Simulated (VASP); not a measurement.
# LaP (Fm-3m) in VASP: single point with r2SCAN

Aim: the single point of LaP with r2SCAN.

All numbers are computed with VASP 6.6.1; they aren't measurements. Logs are shortened: lines on timing, memory, paths and dates and some standing lists are left out, and cuts for length are marked.

### 1 The cell of the first run

It takes space group Fm-3m (No. 225, cubic). Conventional cell: a = 6.067 Å, b = 6.067 Å, c = 6.067 Å, α = 90.00°, β = 90.00°, γ = 90.00°. Within 4.0 Å of La (site symmetry m-3m) lie 6 P at 3.03 Å. Within 4.0 Å of P (site symmetry m-3m) lie 6 La at 3.03 Å.

### 2 Single point, r2SCAN

POSCAR reads:

```
LaP
1.0
    0.0000000000      3.0332503348      3.0332503348
    3.0332503348      0.0000000000      3.0332503348
    3.0332503348      3.0332503348      0.0000000000
La P
1 1
Direct
    0.0000000000      0.0000000000      0.0000000000
    0.5000000000      0.5000000000      0.5000000000
```

INCAR.step1 reads:

```
ALGO = Normal
EDIFF = 1E-4
ENCUT = 520
GGA = PE
ISMEAR = -1
LASPH = T
LCHARG = F
LREAL = F
LWAVE = T
NBANDS = 15
NELM = 100
PREC = Accurate
SIGMA = 0.05
```

INCAR.step2 reads:

```
ALGO = Normal
EDIFF = 1E-7
ENCUT = 520
ISIF = 2
ISMEAR = -1
ISTART = 1
LASPH = T
LCHARG = T
LELF = T
LMIXTAU = T
LREAL = F
LVHAR = T
LWAVE = F
METAGGA = R2SCAN
NBANDS = 15
NELM = 100
PREC = Accurate
SIGMA = 0.05
```

KPOINTS reads:

```
k-points
0
Gamma
  9 9 9
```

Potentials or basis: VASP PAW PBE potentials, release 64 (La, P).

Run with:

```bash
> cat potpaw_PBE.64/La/POTCAR potpaw_PBE.64/P/POTCAR > POTCAR
> cp INCAR.step1 INCAR
> mpirun -np 1 vasp_std > vasp.out
> cp INCAR.step2 INCAR
> mpirun -np 1 vasp_std > vasp.out
```

OUTCAR:

```text
EDIFF = 1E-7
   ENCUT = 520
   ISIF = 2
   ISMEAR = -1
   ISTART = 1
   LASPH = T
   LREAL = F
   METAGGA = R2SCAN
   NELM = 100
   PREC = Accurate

 ion  position               nearest neighbor table
   1  0.000  0.000  0.000-   2 3.03   2 3.03   2 3.03   2 3.03   2 3.03   2 3.03
   2  0.500  0.500  0.500-   1 3.03   1 3.03   1 3.03   1 3.03   1 3.03   1 3.03

  LATTYP: Found a face centered cubic cell.
 ALAT       =     6.0665006696

  Lattice vectors:

 A1 = (   0.0000000000,   3.0332503348,   3.0332503348)
 A2 = (   3.0332503348,   0.0000000000,   3.0332503348)
 A3 = (   3.0332503348,   3.0332503348,   0.0000000000)

Analysis of symmetry for initial positions (statically):
=====================================================================
 Subroutine PRICEL returns:
 Original cell was already a primitive cell.

 Routine SETGRP: Setting up the symmetry group for a
 face centered cubic supercell.

 Subroutine GETGRP returns: Found 48 space group operations
 (whereof 48 operations were pure point group operations)
 out of a pool of 48 trial point group operations.

The static configuration has the point symmetry O_h .

Analysis of symmetry for dynamics (positions and initial velocities):
=====================================================================
 Subroutine PRICEL returns:
 Original cell was already a primitive cell.

 Routine SETGRP: Setting up the symmetry group for a
 face centered cubic supercell.

 Subroutine GETGRP returns: Found 48 space group operations
 (whereof 48 operations were pure point group operations)
 out of a pool of 48 trial point group operations.

The dynamic configuration has the point symmetry O_h .

 Subroutine INISYM returns: Found 48 space group operations
 (whereof 48 operations are pure point group operations),
 and found     1 'primitive' translations

----------------------------------------------------------------------------------------

                                     Primitive cell

  volume of cell :      55.8155

  direct lattice vectors                    reciprocal lattice vectors
     0.000000000  3.033250335  3.033250335    -0.164839675  0.164839675  0.164839675
     3.033250335  0.000000000  3.033250335     0.164839675 -0.164839675  0.164839675
     3.033250335  3.033250335  0.000000000     0.164839675  0.164839675 -0.164839675

  length of vectors
     4.289663762  4.289663762  4.289663762     0.285510693  0.285510693  0.285510693

  position of ions in fractional coordinates (direct lattice)
     0.000000000  0.000000000  0.000000000
     0.500000000  0.500000000  0.500000000

  ion indices of the primitive-cell ions
   primitive index   ion index
                 1           1
                 2           2

----------------------------------------------------------------------------------------

 KPOINTS: k-points

Automatic generation of k-mesh.
 Grid dimensions read from file:
 generate k-points for:    9    9    9

 Generating k-lattice:

  Cartesian coordinates                     Fractional coordinates (reciprocal lattice)
    -0.018315519  0.018315519  0.018315519     0.111111111  0.000000000  0.000000000
     0.018315519 -0.018315519  0.018315519     0.000000000  0.111111111  0.000000000
     0.018315519  0.018315519 -0.018315519     0.000000000  0.000000000  0.111111111

  Length of vectors
     0.031723410  0.031723410  0.031723410

  Shift w.r.t. Gamma in fractional coordinates (k-lattice)
     0.000000000  0.000000000  0.000000000

 Subroutine IBZKPT returns following result:
 ===========================================

 Found     35 irreducible k-points:

 Following reciprocal coordinates:
            Coordinates               Weight
  0.000000  0.000000  0.000000      1.000000
  0.111111  0.000000  0.000000      8.000000
  0.222222  0.000000  0.000000      8.000000
  0.333333  0.000000  0.000000      8.000000
  0.444444  0.000000  0.000000      8.000000
  0.111111  0.111111  0.000000      6.000000
[... 16 lines left out ...]
 -0.333333  0.333333  0.000000     12.000000
  0.444444  0.444444  0.000000      6.000000
 [... further k-points ...]
   k-points           NKPTS =     35   k-points in BZ     NKDIM =     35   number of bands    NBANDS=     15
   number of dos      NEDOS =    301   number of ions     NIONS =      2
   total plane-waves  NPLWV =  32768
   dimension x,y,z NGX =    32 NGY =   32 NGZ =   32
   dimension x,y,z NGXF=    64 NGYF=   64 NGZF=   64
   ions per type =               1   1
   NGX,Y,Z   is equivalent  to a cutoff of  12.40, 12.40, 12.40 a.u.
   NGXF,Y,Z  is equivalent  to a cutoff of  24.80, 24.80, 24.80 a.u.
 SYSTEM =  unknown system
   PREC   = accura    normal or accurate (medium, high low for compatibility)
   ISTART =      1    job   : 0-new  1-cont  2-samecut
   ICHARG =      0    charge: 1-file 2-atom 10-const
   ISPIN  =      1    spin polarized calculation?
   LNONCOLLINEAR =      F non collinear calculations
   LSORBIT =      F    spin-orbit coupling
   LASPH  =      T    aspherical Exc in radial PAW
   ENCUT  =  520.0 eV  38.22 Ry    6.18 a.u.   7.98  7.98  7.98*2*pi/ulx,y,z
   NELM   =    100;   NELMIN=  2; NELMDL=  0     # of ELM steps
   EDIFF  = 0.1E-06   stopping-criterion for ELM
   LREAL  =      F    real-space projection
   EDIFFG = 0.1E-05   stopping-criterion for IOM
   NSW    =      0    number of steps for IOM
   IBRION =     -1    ionic relax: 0-MD 1-quasi-New 2-CG
   NFREE  =      0    steps in history (QN), initial steepest desc. (CG)
   ISIF   =      2    stress and relaxation
   ISYM   =      2    0-nonsym 1-usesym 2-fastsym
   POTIM  = 0.5000    time-step for ionic-motion
   TEBEG  =    0.0;   TEEND  =   0.0 temperature during run
   PSTRESS=    0.0 pullay stress
   NELECT =      16.0000    total number of electrons
   NUPDOWN=      -1.0000    fix difference up-down
   EMIN   =  10.00;   EMAX   =-10.00  energy-range for DOS
   EFERMI =   0.00;   METHOD = LEGACY
   ISMEAR =    -1;   SIGMA  =   0.05  broadening in eV -4-tet -1-fermi 0-gaus
   EFERMI_NEDOS =   21; number of points for ismear=-14 and -15
   IALGO  =     38    algorithm
   IMIX   =      4    mixing-type and parameters
     AMIX     =   0.40;   BMIX     =  1.00
     AMIX_MAG =   1.60;   BMIX_MAG =  1.00
  volume/ion in A,a.u.               =      27.91       188.33
  Fermi-wavevector in a.u.,A,eV,Ry     =   1.079435  2.039837 15.853241  1.165180
  Thomas-Fermi vector in A             =   2.215400
   LORBIT       =      0    0 simple, 1 ext, 2 COOP (PROOUT), +10 PAW based schemes
   METAGGA = R2SCAN    functional components
   LHFCALC =     F    Hartree Fock is set to
   AEXX    =    0.0000 exact exchange contribution
   IVDW    =     0    specifies the selected vdW correction
   LEPSILON=     F    determine dielectric tensor
   LRPA    =     F    only Hartree local field effects (RPA)
 non-spin polarized calculation
  energy-cutoff  :      520.00
  volume of cell :       55.82
 maximum number of plane-waves:      1516
   NGX = 15   NGY = 15   NGZ = 15

 number of electron      15.9999999 magnetization

 Free energy of the ion-electron system (eV)
  ---------------------------------------------------
  ext. energy  EPLUGINS =         0.00000000
  ---------------------------------------------------
  free energy    TOTEN  =       -42.37885159 eV

  energy without entropy =      -42.37811910  energy(sigma->0) =      -42.37848535

 E-fermi :   6.3787     XC(G=0): -10.0927

 val. band max:        6.3238875065   @ k =   0.0000   0.0000   0.0000
 cond. band min:       6.4639831634   @ k =   0.4444   0.4444   0.0000
 fundamental gap:      0.1400956569
 Fermi energy:         6.3786911743

 k-point     1 :       0.0000    0.0000    0.0000
  band No.  band energies     occupation
      1     -26.6932      2.00000
      2      -9.7816      2.00000
      3      -9.7816      2.00000
      4      -9.7816      2.00000
      5      -3.2906      2.00000
      6       6.3239      1.49905
      7       6.3239      1.49905
      8       6.3239      1.49905
      9       8.2996      0.00000
     10       8.2996      0.00000
     11       8.2996      0.00000
     12       9.0894      0.00000
     13       9.0894      0.00000
     14       9.3134      0.00000
     15       9.8813      0.00000

 k-point     2 :       0.1111    0.0000    0.0000
  band No.  band energies     occupation
      1     -26.6878      2.00000
      2      -9.8671      2.00000
      3      -9.7869      2.00000
      4      -9.7869      2.00000
      5      -3.1290      2.00000
      6       5.7869      1.99999
      7       5.9661      1.99948
      8       5.9661      1.99948
      9       8.3269      0.00000
     10       8.4746      0.00000
     11       8.4746      0.00000
     12       9.3554      0.00000
     13       9.3554      0.00000
     14       9.4654      0.00000
     15       9.8829      0.00000

 k-point     3 :       0.2222    0.0000    0.0000
  band No.  band energies     occupation
      1     -26.6741      2.00000
      2     -10.0712      2.00000
      3      -9.8003      2.00000
      4      -9.8003      2.00000
      5      -2.7167      2.00000
      6       4.7648      2.00000
      7       5.3360      2.00000
      8       5.3360      2.00000
      9       8.4463      0.00000
     10       8.8848      0.00000
     11       8.8848      0.00000
     12       9.6128      0.00000
     13       9.6128      0.00000
     14       9.6728      0.00000
     15       9.8869      0.00000
[... 343 lines left out ...]
 k-point    23 :      -0.3333    0.3333    0.0000
  band No.  band energies     occupation
      1     -26.6360      2.00000
      2     -10.2006      2.00000
      3     -10.1138      2.00000
      4      -9.8857      2.00000
      5      -2.3718      2.00000
      6       4.1631      2.00000
      7       4.9491      2.00000
      8       5.1646      2.00000
      9       8.5732      0.00000
     10       9.3655      0.00000
     11       9.4449      0.00000
     12       9.6452      0.00000
     13       9.7167      0.00000
     14       9.7971      0.00000
     15       9.8526      0.00000

 k-point    24 :       0.4444    0.4444    0.0000
  band No.  band energies     occupation
      1     -26.6345      2.00000
      2     -10.2369      2.00000
      3      -9.9604      2.00000
      4      -9.9604      2.00000
      5      -2.8919      2.00000
      6       5.0911      2.00000
      7       6.0556      1.99688
      8       6.0556      1.99688
      9       6.4640      0.30741
     10       9.5941      0.00000
     11       9.6306      0.00000
     12       9.7008      0.00000
     13       9.7008      0.00000
     14       9.7859      0.00000
     15      10.2518      0.00000

 [... further k-points ...]

------------------------ aborting loop because EDIFF is reached ----------------------------------------

  FORCE on cell =-STRESS in cart. coord.  units (eV):
  Direction    XX          YY          ZZ          XY          YZ          ZX
  --------------------------------------------------------------------------------------
  -------------------------------------------------------------------------------------
  Total       -0.0044028     -0.0044028     -0.0044028     -0.0000000      0.0000000      0.0000000
  in kB       -0.1263824     -0.1263824     -0.1263824     -0.0000000      0.0000000      0.0000000
  external PRESSURE =      -0.1263824 kB  Pullay stress =       0.0000000 kB

 VOLUME and BASIS-vectors are now :
 -----------------------------------------------------------------------------
  energy-cutoff  :      520.00
  volume of cell :       55.82
      direct lattice vectors                 reciprocal lattice vectors
     0.000000000  3.033250335  3.033250335    -0.164839675  0.164839675  0.164839675
     3.033250335  0.000000000  3.033250335     0.164839675 -0.164839675  0.164839675
     3.033250335  3.033250335  0.000000000     0.164839675  0.164839675 -0.164839675

 POSITION                                       TOTAL-FORCE (eV/Angst)
 -----------------------------------------------------------------------------------
      0.00000      0.00000      0.00000        -0.000000      0.000000      0.000000
      3.03325      3.03325      3.03325         0.000000     -0.000000     -0.000000
 -----------------------------------------------------------------------------------
    total drift:                               -0.000000      0.000000      0.000000

  FREE ENERGIE OF THE ION-ELECTRON SYSTEM (eV)
  ---------------------------------------------------
  free  energy   TOTEN  =       -42.3788515948 eV

  energy  without entropy=      -42.3781191030  energy(sigma->0) =      -42.37848535
```

It took 4.3 min on 1 thread of AMD EPYC 7R43 (Zen 3), shared host; peak memory 0.18 GiB.

Results:

| Quantity | Value |
| --- | --- |
| Free energy | -42.3789 eV |
| Pressure | 0.0 GPa |
| Band gap on the k mesh | 0.14 eV (least direct gap 0.41 eV) |

Levels at points of the mesh, in eV from the valence-band top:
```csv
k point,band 5,band 6,band 7,band 8,band 9,band 10,band 11,band 12
"(0.00, 0.00, 0.00)",-9.61,0.00,0.00,0.00,1.98,1.98,1.98,2.77
```

Caveat: semilocal functionals underestimate gaps, and a narrow one can read as zero; the PAW data sets were made with another functional, which shifts forces and pressure a little; spin-orbit coupling is left out, which moves the levels of the heavy elements; an odd mesh through Γ misses points on the zone boundary, where band edges can lie.
